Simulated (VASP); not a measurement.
# YSe (I4/mmm) in VASP: further runs

YSe is run at these levels: PBEsol; tasks: single point.

All numbers are computed with VASP 6.6.1; they aren't measurements. Logs are shortened: lines on timing, memory, paths and dates and some standing lists are left out, and cuts for length are marked.

### 1 The cell of the first run

Symmetry: I4/mmm, No. 139, tetragonal system. Conventional cell: a = 3.903 Å, b = 3.903 Å, c = 5.980 Å, α = 90.00°, β = 90.00°, γ = 90.00°. Within 3.6 Å of Y (site symmetry 4/mmm) lie 6 Se at 2.76 to 2.99 Å. Within 3.6 Å of Se (site symmetry 4/mmm) lie 6 Y at 2.76 to 2.99 Å.

### 2 Single point, PBEsol (strain -0.040 along x and y, +0.040 along z)

INCAR

```
PREC = Accurate
ENCUT = 520
EDIFF = 1E-6
ISMEAR = 0
SIGMA = 0.15
LREAL = False
LASPH = True
NELM = 60
ALGO = Normal
ISIF = 2
LWAVE = False
LCHARG = True
GGA = PS
LELF = True
LVHAR = True
NBANDS = 16
```

KPOINTS

```
Automatic mesh
0
Gamma
  14 14 14
```

POSCAR

```
YSe
1.0
    0.0000000000      2.7600000000      2.9900000000
    2.7600000000      0.0000000000      2.9900000000
    2.7600000000      2.7600000000      0.0000000000
Y Se
1 1
Direct
    0.0000000000      0.0000000000      0.0000000000
    0.5000000000      0.5000000000      0.5000000000
```

Potentials or basis: VASP PAW PBE potentials, release 64 (Y_sv, Se).

Started as:

```sh
$ cat potpaw_PBE.64/Y_sv/POTCAR potpaw_PBE.64/Se/POTCAR > POTCAR
$ mpirun -np 1 vasp_std > vasp.out
```

OUTCAR:

```text
PREC = Accurate
   ENCUT = 520
   EDIFF = 1E-6
   ISMEAR = 0
   LREAL = False
   LASPH = True
   NELM = 60
   ISIF = 2
   GGA = PS

 ion  position               nearest neighbor table
   1  0.000  0.000  0.000-   2 2.76   2 2.76   2 2.76   2 2.76   2 2.99   2 2.99
   2  0.500  0.500  0.500-   1 2.76   1 2.76   1 2.76   1 2.76   1 2.99   1 2.99

  LATTYP: Found a body centered tetragonal cell.
 ALAT       =     3.9032294321
 C/A-ratio  =     1.5320646926

  Lattice vectors:

 A1 = (  -2.7600000000,   0.0000000000,   2.9900000000)
 A2 = (   2.7600000000,   0.0000000000,   2.9900000000)
 A3 = (   0.0000000000,   2.7600000000,  -2.9900000000)

Analysis of symmetry for initial positions (statically):
=====================================================================
 Subroutine PRICEL returns:
 Original cell was already a primitive cell.

 Routine SETGRP: Setting up the symmetry group for a
 body centered tetragonal supercell.

 Subroutine GETGRP returns: Found 16 space group operations
 (whereof 16 operations were pure point group operations)
 out of a pool of 16 trial point group operations.

The static configuration has the point symmetry D_4h.

Analysis of symmetry for dynamics (positions and initial velocities):
=====================================================================
 Subroutine PRICEL returns:
 Original cell was already a primitive cell.

 Routine SETGRP: Setting up the symmetry group for a
 body centered tetragonal supercell.

 Subroutine GETGRP returns: Found 16 space group operations
 (whereof 16 operations were pure point group operations)
 out of a pool of 16 trial point group operations.

The dynamic configuration has the point symmetry D_4h.

 Subroutine INISYM returns: Found 16 space group operations
 (whereof 16 operations are pure point group operations),
 and found     1 'primitive' translations

----------------------------------------------------------------------------------------

                                     Primitive cell

  volume of cell :      45.5532

  direct lattice vectors                    reciprocal lattice vectors
     0.000000000  2.760000000  2.990000000    -0.181159420  0.181159420  0.167224080
     2.760000000  0.000000000  2.990000000     0.181159420 -0.181159420  0.167224080
     2.760000000  2.760000000  0.000000000     0.181159420  0.181159420 -0.167224080

  length of vectors
     4.069115383  4.069115383  3.903229432     0.305943400  0.305943400  0.305943400

[... 75 lines left out ...]
   LNONCOLLINEAR =      F non collinear calculations
   LSORBIT =      F    spin-orbit coupling
   LASPH  =      T    aspherical Exc in radial PAW
   ENCUT  =  520.0 eV  38.22 Ry    6.18 a.u.   7.57  7.57  7.26*2*pi/ulx,y,z
   NELM   =     60;   NELMIN=  2; NELMDL= -5     # of ELM steps
   EDIFF  = 0.1E-05   stopping-criterion for ELM
   LREAL  =      F    real-space projection
   EDIFFG = 0.1E-04   stopping-criterion for IOM
   NSW    =      0    number of steps for IOM
   IBRION =     -1    ionic relax: 0-MD 1-quasi-New 2-CG
   NFREE  =      0    steps in history (QN), initial steepest desc. (CG)
   ISIF   =      2    stress and relaxation
   ISYM   =      2    0-nonsym 1-usesym 2-fastsym
   POTIM  = 0.5000    time-step for ionic-motion
   TEBEG  =    0.0;   TEEND  =   0.0 temperature during run
   PSTRESS=    0.0 pullay stress
   NELECT =      17.0000    total number of electrons
   NUPDOWN=      -1.0000    fix difference up-down
   EMIN   =  10.00;   EMAX   =-10.00  energy-range for DOS
   EFERMI =   0.00;   METHOD = LEGACY
   ISMEAR =     0;   SIGMA  =   0.15  broadening in eV -4-tet -1-fermi 0-gaus
   EFERMI_NEDOS =   21; number of points for ismear=-14 and -15
   IALGO  =     38    algorithm
   IMIX   =      4    mixing-type and parameters
     AMIX     =   0.40;   BMIX     =  1.00
     AMIX_MAG =   1.60;   BMIX_MAG =  1.00
  volume/ion in A,a.u.               =      22.78       153.70
  Fermi-wavevector in a.u.,A,eV,Ry     =   1.178650  2.227325 18.901414  1.389215
  Thomas-Fermi vector in A             =   2.314975
   LORBIT       =      0    0 simple, 1 ext, 2 COOP (PROOUT), +10 PAW based schemes
   GGA     = PS    functional components
   LHFCALC =     F    Hartree Fock is set to
   AEXX    =    0.0000 exact exchange contribution
   IVDW    =     0    specifies the selected vdW correction
   LEPSILON=     F    determine dielectric tensor
   LRPA    =     F    only Hartree local field effects (RPA)
 non-spin polarized calculation
 Gauss-broadening in eV      SIGMA  =   0.15
  energy-cutoff  :      520.00
  volume of cell :       45.55
 maximum number of plane-waves:      1251
   NGX = 15   NGY = 15   NGZ = 15

 number of electron      17.0000001 magnetization

 Free energy of the ion-electron system (eV)
  ---------------------------------------------------
  ext. energy  EPLUGINS =         0.00000000
  ---------------------------------------------------
  free energy    TOTEN  =       -14.27206028 eV

  energy without entropy =      -14.25946537  energy(sigma->0) =      -14.26576282

 E-fermi :   6.1222     XC(G=0): -10.4985

 val. band max:        6.1137411644   @ k =   0.0714  -0.0000   0.0000
 cond. band min:       6.1318905247   @ k =  -0.2143   0.3571   0.2143
 fundamental gap:      0.0181493603
 Fermi energy:         6.1222061023

 k-point     1 :       0.0000    0.0000    0.0000
  band No.  band energies     occupation
      1     -37.2825      2.00000
      2     -17.2896      2.00000
      3     -17.2896      2.00000
      4     -17.2819      2.00000
      5      -9.1563      2.00000
      6       3.0350      2.00000
[... 433 lines left out ...]
      3     -17.3176      2.00000
      4     -17.3112      2.00000
      5      -8.6778      2.00000
      6       0.6526      2.00000
[... 8 lines left out ...]
     15      13.1646      0.00000
     16      14.5234      0.00000

 [... further k-points ...]
[... 5 lines left out ...]
  --------------------------------------------------------------------------------------
  -------------------------------------------------------------------------------------
  Total        2.1209925      2.1209925     -1.9982178      0.0000000     -0.0000000      0.0000000
  in kB       74.5985462     74.5985462    -70.2803725      0.0000000     -0.0000000      0.0000000
  external PRESSURE =      26.3055733 kB  Pullay stress =       0.0000000 kB

 VOLUME and BASIS-vectors are now :
 -----------------------------------------------------------------------------
  energy-cutoff  :      520.00
  volume of cell :       45.55
      direct lattice vectors                 reciprocal lattice vectors
     0.000000000  2.760000000  2.990000000    -0.181159420  0.181159420  0.167224080
     2.760000000  0.000000000  2.990000000     0.181159420 -0.181159420  0.167224080
     2.760000000  2.760000000  0.000000000     0.181159420  0.181159420 -0.167224080

 POSITION                                       TOTAL-FORCE (eV/Angst)
 -----------------------------------------------------------------------------------
      0.00000      0.00000      0.00000         0.000000      0.000000      0.000000
      2.76000      2.76000      2.99000        -0.000000     -0.000000      0.000000
 -----------------------------------------------------------------------------------
    total drift:                               -0.000000      0.000000      0.000000

  FREE ENERGIE OF THE ION-ELECTRON SYSTEM (eV)
  ---------------------------------------------------
  free  energy   TOTEN  =       -14.2720602795 eV

  energy  without entropy=      -14.2594653696  energy(sigma->0) =      -14.26576282
```

stdout:

```text
POSCAR found type information on POSCAR Y Se
 POSCAR found :  2 types and       2 ions
 scaLAPACK will be used
 -----------------------------------------------------------------------------
|                                                                             |
|                                                                             |
|     You enforced a specific xc type in the INCAR file but a different       |
|     I HOPE YOU KNOW WHAT YOU ARE DOING!                                     |
|                                                                             |
 -----------------------------------------------------------------------------

 LDA part: xc-table for (Slater+PW92), standard interpolation
 POSCAR, INCAR and KPOINTS ok, starting setup
 FFT: planning ... GRIDC
 FFT: planning ... GRID_SOFT
 FFT: planning ... GRID
 WAVECAR not read
 entering main loop
```

Wall time 2.6 min (1 thread of Intel Xeon Platinum 8259CL at 2.50GHz (Skylake/Cascade Lake), shared host); peak memory 0.34 GiB.

Results:

| Item | Value |
| --- | --- |
| Free energy | -14.2721 eV |
| Pressure | 2.6 GPa |
| Band gap on the k mesh | zero (an odd number of electrons rules out a gap without spin polarisation) |

Levels at points of the mesh, in eV from the Fermi level:
| k point | band 6 | band 7 | band 8 | band 9 | band 10 | band 11 | band 12 | band 13 |
| --- | --- | --- | --- | --- | --- | --- | --- | --- |
| (0.00, 0.00, 0.00) | -3.09 | -2.89 | -2.89 | -0.69 | -0.15 | 0.01 | 0.01 | 0.78 |
| (0.50, 0.00, 0.00) | -7.00 | -4.97 | -4.97 | 1.72 | 2.31 | 2.49 | 2.64 | 5.33 |
| (0.50, 0.50, 0.00) | -5.73 | -3.61 | -3.61 | -2.27 | 1.60 | 2.84 | 3.32 | 3.32 |
| (0.50, 0.00, 0.50) | -5.31 | -3.95 | -3.93 | -2.25 | 1.64 | 2.81 | 2.95 | 3.59 |

Caveat: the cell differs from its parent crystal (strain -0.040 along x and y, +0.040 along z); the PAW data sets were made with another functional, which shifts forces and pressure a little.

### 3 Single point, PBEsol (strain -0.040 along x and y, +0.080 along z)

INCAR

```
SYSTEM = YSe
  ALGO = Normal
  EDIFF = 1E-6
  ENCUT = 520
  GGA = PS
  ISIF = 2
  ISMEAR = 0
  LASPH = .TRUE.
  LCHARG = .FALSE.
  LREAL = .FALSE.
  LWAVE = .FALSE.
  NBANDS = 16
  NELM = 100
  PREC = Accurate
  SIGMA = 0.15
```

KPOINTS

```
k-points
0
G
  14 14 14
  0 0 0
```

POSCAR

```
YSe
1.0
    0.0000000000      2.7600000000      3.1050000000
    2.7600000000      0.0000000000      3.1050000000
    2.7600000000      2.7600000000      0.0000000000
Y Se
1 1
Direct
    0.0000000000      0.0000000000      0.0000000000
    0.5000000000      0.5000000000      0.5000000000
```

Potentials or basis: VASP PAW PBE potentials, release 64 (Y_sv, Se).

Started as:

```sh
$ cat potpaw_PBE.64/Y_sv/POTCAR potpaw_PBE.64/Se/POTCAR > POTCAR
$ mpirun -np 1 vasp_std > vasp.out
```

OUTCAR:

```text
SYSTEM = YSe
   EDIFF = 1E-6
   ENCUT = 520
   GGA = PS
   ISIF = 2
   ISMEAR = 0
   LASPH = .TRUE.
   LREAL = .FALSE.
   NELM = 100
   PREC = Accurate

 ion  position               nearest neighbor table
   1  0.000  0.000  0.000-   2 2.76   2 2.76   2 2.76   2 2.76   2 3.10   2 3.10
   2  0.500  0.500  0.500-   1 2.76   1 2.76   1 2.76   1 2.76   1 3.10   1 3.10

  LATTYP: Found a body centered tetragonal cell.
 ALAT       =     3.9032294321
 C/A-ratio  =     1.5909902577

  Lattice vectors:

 A1 = (  -2.7600000000,   0.0000000000,   3.1050000000)
 A2 = (   2.7600000000,   0.0000000000,   3.1050000000)
 A3 = (   0.0000000000,   2.7600000000,  -3.1050000000)

Analysis of symmetry for initial positions (statically):
=====================================================================
 Subroutine PRICEL returns:
 Original cell was already a primitive cell.

 Routine SETGRP: Setting up the symmetry group for a
 body centered tetragonal supercell.

 Subroutine GETGRP returns: Found 16 space group operations
 (whereof 16 operations were pure point group operations)
 out of a pool of 16 trial point group operations.
[... 157 lines left out ...]
  ext. energy  EPLUGINS =         0.00000000
  ---------------------------------------------------
  free energy    TOTEN  =       -14.17944098 eV

  energy without entropy =      -14.16682834  energy(sigma->0) =      -14.17313466

 E-fermi :   5.8243     XC(G=0): -10.3175

 val. band max:        5.8164696255   @ k =   0.5000  -0.0000   0.2143
 cond. band min:       5.8268513999   @ k =   0.2143  -0.0000   0.0000
 fundamental gap:      0.0103817743
 Fermi energy:         5.8243125225

 k-point     1 :       0.0000    0.0000    0.0000
  band No.  band energies     occupation
      1     -37.6549      2.00000
      2     -17.6591      2.00000
      3     -17.6591      2.00000
      4     -17.6584      2.00000
      5      -9.3285      2.00000
      6       2.7203      2.00000
[... 433 lines left out ...]
      3     -17.6889      2.00000
      4     -17.6734      2.00000
      5      -8.9192      2.00000
      6       0.5238      2.00000
[... 8 lines left out ...]
     15      12.3697      0.00000
     16      14.0303      0.00000

 [... further k-points ...]
[... 5 lines left out ...]
  --------------------------------------------------------------------------------------
  -------------------------------------------------------------------------------------
  Total        1.8293295      1.8293295     -2.8347836      0.0000000     -0.0000000      0.0000000
  in kB       61.9573403     61.9573403    -96.0109428      0.0000000     -0.0000000      0.0000000
  external PRESSURE =       9.3012459 kB  Pullay stress =       0.0000000 kB

 VOLUME and BASIS-vectors are now :
 -----------------------------------------------------------------------------
  energy-cutoff  :      520.00
  volume of cell :       47.31
      direct lattice vectors                 reciprocal lattice vectors
     0.000000000  2.760000000  3.105000000    -0.181159420  0.181159420  0.161030596
     2.760000000  0.000000000  3.105000000     0.181159420 -0.181159420  0.161030596
     2.760000000  2.760000000  0.000000000     0.181159420  0.181159420 -0.161030596

 POSITION                                       TOTAL-FORCE (eV/Angst)
 -----------------------------------------------------------------------------------
      0.00000      0.00000      0.00000        -0.000000      0.000000      0.000000
      2.76000      2.76000      3.10500         0.000000      0.000000     -0.000000
 -----------------------------------------------------------------------------------
    total drift:                                0.000000     -0.000000     -0.000000

  FREE ENERGIE OF THE ION-ELECTRON SYSTEM (eV)
  ---------------------------------------------------
  free  energy   TOTEN  =       -14.1794409833 eV

  energy  without entropy=      -14.1668283389  energy(sigma->0) =      -14.17313466
```

OSZICAR:

```text
N       E                     dE             d eps       ncg     rms          rms(c)
DAV:   1     0.594545709041E+02    0.59455E+02   -0.78616E+03  7808   0.968E+02
DAV:   2    -0.115792525759E+02   -0.71034E+02   -0.67060E+02 10560   0.202E+02
DAV:   3    -0.147552022083E+02   -0.31759E+01   -0.31554E+01 10384   0.336E+01
DAV:   4    -0.148377980908E+02   -0.82596E-01   -0.82536E-01 10160   0.521E+00
DAV:   5    -0.148392597486E+02   -0.14617E-02   -0.14616E-02 10200   0.592E-01    0.261E+01
DAV:   6    -0.142541439920E+02    0.58512E+00   -0.71701E-01  8904   0.523E+00    0.185E+01
DAV:   7    -0.141985670643E+02    0.55577E-01   -0.46552E-01 11136   0.419E+00    0.431E+00
DAV:   8    -0.141801621042E+02    0.18405E-01   -0.10270E-01  8864   0.205E+00    0.284E-01
DAV:   9    -0.141794622381E+02    0.69987E-03   -0.64536E-03  8656   0.549E-01    0.157E-01
DAV:  10    -0.141794356257E+02    0.26612E-04   -0.25283E-04 10184   0.129E-01    0.130E-01
DAV:  11    -0.141794438378E+02   -0.82121E-05   -0.46730E-05  9192   0.528E-02    0.557E-02
DAV:  12    -0.141794413124E+02    0.25254E-05   -0.65660E-06  9496   0.194E-02    0.108E-02
DAV:  13    -0.141794409833E+02    0.32902E-06   -0.35748E-07  5128   0.464E-03
   1 F= -.14179441E+02 E0= -.14173135E+02  d E =-.126126E-01
```

Wall time 2.3 min (1 thread of Intel Xeon Platinum 8259CL at 2.50GHz (Skylake/Cascade Lake), shared host); peak memory 0.36 GiB.

Results:

```yaml
Free_energy: -14.1794 eV
Pressure: 0.9 GPa
Band_gap_on_the_k_mesh: zero (an odd number of electrons rules out a gap without spin polarisation)
```

Caveat: the cell differs from its parent crystal (strain -0.040 along x and y, +0.080 along z); the PAW data sets were made with another functional, which shifts forces and pressure a little.

### 4 Single point, PBEsol (strain +0.040 along x and y, -0.080 along z)

INCAR

```
SYSTEM = YSe
  PREC = Accurate
  ENCUT = 520
  EDIFF = 1E-7
  ISMEAR = 0
  SIGMA = 0.15
  LREAL = .False.
  LASPH = .True.
  NELM = 80
  ALGO = Normal
  ISIF = 2
  LWAVE = .False.
  LCHARG = .True.
  GGA = PS
  LELF = .True.
  LVHAR = .True.
  NBANDS = 16
```

KPOINTS

```
Automatic mesh
0
Gamma
  14 14 14
  0 0 0
```

POSCAR

```
YSe
1.0
    0.0000000000      2.9900000000      2.6450000000
    2.9900000000      0.0000000000      2.6450000000
    2.9900000000      2.9900000000      0.0000000000
Y Se
1 1
Direct
    0.0000000000      0.0000000000      0.0000000000
    0.5000000000      0.5000000000      0.5000000000
```

Started as:

```sh
$ cat potpaw_PBE.64/Y_sv/POTCAR potpaw_PBE.64/Se/POTCAR > POTCAR
$ mpirun -np 1 vasp_std > vasp.out
```

It took 2.9 min on 1 thread of Intel Xeon Platinum 8259CL at 2.50GHz (Skylake/Cascade Lake), shared host; peak memory 0.36 GiB.

Results (log left out):

```yaml
Free_energy: -14.0776 eV
Pressure: 1.7 GPa
Band_gap_on_the_k_mesh: zero (an odd number of electrons rules out a gap without spin polarisation)
```

Stress tensor (GPa, compression positive):
```
-7.40  0.00  0.00
 0.00 -7.40  0.00
 0.00  0.00 20.04
```

Levels at points of the mesh, in eV from the Fermi level:
```csv
k point,band 7,band 8,band 9,band 10,band 11,band 12
"(0.00, 0.00, 0.00)",-3.07,-2.70,-0.50,-0.50,-0.41,0.27
"(0.50, 0.00, 0.00)",-4.94,-4.89,1.62,2.05,2.63,2.64
"(0.50, 0.50, 0.00)",-4.17,-4.17,-2.16,2.00,2.41,2.99
"(0.50, 0.00, 0.50)",-3.68,-3.52,-2.09,1.16,2.86,2.97
```

Caveat: the cell differs from its parent crystal (strain +0.040 along x and y, -0.080 along z); the PAW data sets were made with another functional, which shifts forces and pressure a little.

### 5 Single point, PBEsol (strain +0.040 along x and y, -0.040 along z)

INCAR

```
SYSTEM = YSe
  ALGO = Normal
  EDIFF = 1E-6
  ENCUT = 520
  GGA = PS
  ISIF = 2
  ISMEAR = 0
  LASPH = .True.
  LCHARG = .True.
  LELF = .True.
  LREAL = .False.
  LVHAR = .True.
  LWAVE = .False.
  NBANDS = 16
  NELM = 80
  PREC = Accurate
  SIGMA = 0.15
```

KPOINTS

```
k-points
0
Gamma
  14 14 14
  0 0 0
```

POSCAR

```
YSe
1.0
    0.0000000000      2.9900000000      2.7600000000
    2.9900000000      0.0000000000      2.7600000000
    2.9900000000      2.9900000000      0.0000000000
Y Se
1 1
Direct
    0.0000000000      0.0000000000      0.0000000000
    0.5000000000      0.5000000000      0.5000000000
```

Started as:

```sh
$ cat potpaw_PBE.64/Y_sv/POTCAR potpaw_PBE.64/Se/POTCAR > POTCAR
$ mpirun -np 1 vasp_std > vasp.out
```

It took 2.8 min on 1 thread of Intel Xeon Platinum 8259CL at 2.50GHz (Skylake/Cascade Lake), shared host; peak memory 0.37 GiB.

It converged, with:

| Item | Value |
| --- | --- |
| Free energy | -14.2323 eV |
| Pressure | -3.7 GPa |
| Band gap on the k mesh | zero (an odd number of electrons rules out a gap without spin polarisation) |

Stress tensor (GPa, compression positive):
```
-8.11  0.00  0.00
 0.00 -8.11  0.00
 0.00  0.00  5.20
```

Levels at points of the mesh, in eV from the Fermi level:
```tsv
k point	band 6	band 7	band 8	band 9	band 10	band 11	band 12	band 13
(0.00, 0.00, 0.00)	-3.05	-3.05	-2.89	-0.38	-0.38	-0.20	0.26	0.35
(0.50, 0.00, 0.00)	-6.70	-4.79	-4.76	1.55	2.00	2.32	2.34	4.95
(0.50, 0.50, 0.00)	-5.10	-4.06	-4.06	-2.05	1.76	2.11	2.90	2.90
(0.50, 0.00, 0.50)	-5.51	-3.74	-3.72	-2.01	1.29	2.47	2.78	3.13
```

Caveat: the cell differs from its parent crystal (strain +0.040 along x and y, -0.040 along z); the cell stands under tension; the PAW data sets were made with another functional, which shifts forces and pressure a little.

[end of part 1 of 2]
